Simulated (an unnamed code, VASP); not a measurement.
# GeP3 (GeP3 monolayer (from R-3m)) in two plane-wave programs, part 2 of 2

Aim: how closely do two programs agree when they are given the same cell, functional and k mesh? Of the first pair: The structure shown is the start of the unnamed-code relaxation below; VASP solves that cell, so the two are compared at the walk's first step.

VASP 6.6.1 and the unnamed code.

So far: Set-up; the unnamed code: relaxation, LDA; VASP: single point, LDA, start cell, pair 1.

## 4. Comparison

Known differences besides the potentials themselves: the unnamed code cuts the interaction across the vacuum, VASP repeats the sheet with a dipole correction (LDIPOL); the cutoff is 420 eV in the unnamed code and 410 eV in VASP; VASP's log shows a relativistic correction to its local exchange, the unnamed code's none. Total energies have different zeros and are not compared.

Forces (eV/Å; atoms numbered as in POSCAR):

| atom | unnamed code x, y, z | VASP x, y, z |
| --- | --- | --- |
| Ge1 | 0.000, 0.000, 0.567 | 0.000, 0.000, 0.587 |
| Ge2 | 0.000, 0.000, -0.567 | 0.000, 0.000, -0.587 |
| P3 | -1.340, -0.774, 1.081 | -1.300, -0.750, 1.034 |
| P4 | 0.000, 1.547, 1.081 | 0.000, 1.501, 1.034 |
| P5 | 1.340, -0.774, 1.081 | 1.300, -0.750, 1.034 |
| P6 | 1.340, 0.774, -1.081 | 1.300, 0.750, -1.034 |
| P7 | -1.340, 0.774, -1.081 | -1.300, 0.750, -1.034 |
| P8 | 0.000, -1.547, -1.081 | 0.000, -1.501, -1.034 |

The forces differ by 33 meV/Å r.m.s., which is 3.6 % of the r.m.s. force of 0.927 eV/Å (both taken over all components). Where the cell holds vacuum, a pressure given here is an average over it and none of the material.

## 5. The unnamed code: relaxation, LDA

This run makes the geometry at which the two programs are then compared.

The structure compared here is the end of the unnamed-code relaxation.

This is the run of step 2 again, met here at its other cell.

## 6. VASP: single point, LDA, relaxed cell, pair 2

The same cell, functional (in two slightly different forms), mesh and smearing now go to VASP, with its own data sets.

INCAR

```
SYSTEM = GeP3
PREC = Accurate
ENCUT = 410
EDIFF = 1E-06
NELM = 120
ISMEAR = -1
SIGMA = 0.02
LREAL = .FALSE.
ALGO = Normal
GGA = PW92
NBANDS = 37
LORBIT = 11
LWAVE = .FALSE.
LCHARG = .FALSE.
ISIF = 2
LDIPOL = .TRUE.
IDIPOL = 3
DIPOL = 0.5 0.5 0.48
LVHAR = .TRUE.
LASPH = .TRUE.
GGA_COMPAT = .FALSE.
NELMDL = -8
KPAR = 2
```

POSCAR

```
GeP3
1.0
    6.8314418888      0.0000000000      0.0000000000
   -3.4157209444      5.9162022202      0.0000000000
    0.0000000000      0.0000000000     26.3558299655
Ge P
2 6
Direct
    0.9999999999      1.0000000000      0.4651703468
    0.3333333333      0.6666666666      0.4939311891
    0.3583240426      0.1791620213      0.5032399909
    0.8208379786      0.6416759573      0.5032399909
    0.8208379786      0.1791620213      0.5032399909
    0.9750092906      0.4875046453      0.4558615450
    0.5124953546      0.4875046453      0.4558615450
    0.5124953546      0.0249907093      0.4558615450
```

KPOINTS

```
Automatic mesh
0
Gamma
6 6 1
0 0 0
```

Potentials, in the order of the species: Ge_d and P (LDA family, release 64).

Launch:

```
$ mpirun -np 2 vasp_std
```

Numbers of over 12 decimals in the logs are rounded to 6 here.

Output:

```text
[banner, memory and clock lines left out]
running    2 mpi-ranks, on    1 nodes
[...]
[... a notice as in an earlier step ...]

 LDA part: xc-table for (Slater(with rela. corr.)+PW92), standard interpolation
 POSCAR, INCAR and KPOINTS ok, starting setup
[...]
entering main loop
       N       E                     dE             d eps       ncg     rms          rms(c)
DAV:   1     0.377921191732E+03    0.37792E+03   -0.20135E+04   638   0.104E+03
DAV:   2     0.105176126405E+02   -0.36740E+03   -0.35906E+03   750   0.226E+02
DAV:   3    -0.424725588036E+02   -0.52990E+02   -0.52721E+02   674   0.101E+02
DAV:   4    -0.445163131193E+02   -0.20438E+01   -0.20294E+01   668   0.262E+01
[...]
DAV:  25    -0.437966911948E+02   -0.50459E-05   -0.13686E-07   423   0.811E-04    0.185E-04
DAV:  26    -0.437966936733E+02   -0.24784E-05   -0.53567E-08   373   0.544E-04    0.853E-05
DAV:  27    -0.437966941608E+02   -0.48750E-06   -0.15611E-08   334   0.351E-04
   1 F= -.43796694E+02 E0= -.43788437E+02  d E =-.165139E-01
```

Parts of OUTCAR (step 6):

```text
  Total       -0.3090214     -0.3090214     -0.3433163      0.0000000     -0.0000000      0.0000000
  in kB       -0.4648009     -0.4648009     -0.5163842      0.0000000     -0.0000000      0.0000000
  external PRESSURE =      -0.4819954 kB  Pullay stress =       0.0000000 kB

 POSITION                                       TOTAL-FORCE (eV/Angst)
 -----------------------------------------------------------------------------------
      6.83144      0.00000     12.25995         0.000000      0.000000      0.018173
     -0.00000      3.94413     13.01797         0.000000      0.000000     -0.018173
      1.83590      1.05996     13.26331         0.019727      0.011389     -0.053746
      3.41572      3.79628     13.26331         0.000000     -0.022778     -0.053746
      4.99554      1.05996     13.26331        -0.019727      0.011389     -0.053746
      4.99554      2.88418     12.01461        -0.019727     -0.011389      0.053746
      1.83590      2.88418     12.01461         0.019727     -0.011389      0.053746
      3.41572      0.14785     12.01461         0.000000      0.022778      0.053746
 -----------------------------------------------------------------------------------
    total drift:                                0.000000      0.000000      0.000134

  FREE ENERGIE OF THE ION-ELECTRON SYSTEM (eV)
  ---------------------------------------------------
  free  energy   TOTEN  =       -43.7966941608 eV

  energy  without entropy=      -43.7801802369  energy(sigma->0) =      -43.78843720

[... 1 part as in an earlier step ...]

[... 2 further parts left out ...]
[key lines of the parts left out:]
E-fermi :  -3.5473
```

## 7. Comparison

Forces (eV/Å; atoms numbered as in POSCAR):

| atom | unnamed code x, y, z | VASP x, y, z |
| --- | --- | --- |
| Ge1 | 0.000, 0.000, -0.001 | 0.000, 0.000, 0.018 |
| Ge2 | 0.000, 0.000, 0.001 | 0.000, 0.000, -0.018 |
| P3 | 0.000, 0.000, 0.001 | 0.020, 0.011, -0.054 |
| P4 | 0.000, 0.000, 0.001 | 0.000, -0.023, -0.054 |
| P5 | 0.000, 0.000, 0.001 | -0.020, 0.011, -0.054 |
| P6 | 0.000, 0.000, -0.001 | -0.020, -0.011, 0.054 |
| P7 | 0.000, 0.000, -0.001 | 0.020, -0.011, 0.054 |
| P8 | 0.000, 0.000, -0.001 | 0.000, 0.023, 0.054 |

The forces differ by 30 meV/Å r.m.s., where the r.m.s. force is 0.001 eV/Å in the unnamed code and 0.030 eV/Å in VASP: the atoms lie near their places of rest in the unnamed code, so a percentage would say little (all taken over all components). Where the cell holds vacuum, a pressure given here is an average over it and none of the material.

## 8. Outcome

| Item | Value |
| --- | --- |
| r.m.s. force difference (single point, LDA, start cell, pair 1) | 3.6 % of the r.m.s. force |
| r.m.s. force difference (single point, LDA, relaxed cell, pair 2) | 30 meV/Å |

**Reading.** The r.m.s. force difference is 30 meV/Å (single point, LDA, relaxed cell, pair 2), beyond the 12 meV/Å picked in this series as the mark of a large difference. What causes the difference of the single point, LDA, start cell, pair 1 pair stays open here. What causes the difference of the single point, LDA, relaxed cell, pair 2 pair stays open here. Such differences can come from data sets, numerical settings and the points named under the comparisons, not from the functional's error against experiment.

[Lines on the potential files, build, host, timing and source positions are cut from VASP's logs without a mark.]

[Logs are printed without paths, hosts, clocks, repeated set-up lines and the standing remarks that a program may print on its own settings, such as how far it seeks lower states.]

[Hosts, paths, dates, database ids (printed as entryN), source tags and the programs' standing remarks are cut or masked in the printed files.]

[VASP runs that did not converge can be left out without a line of their own.]
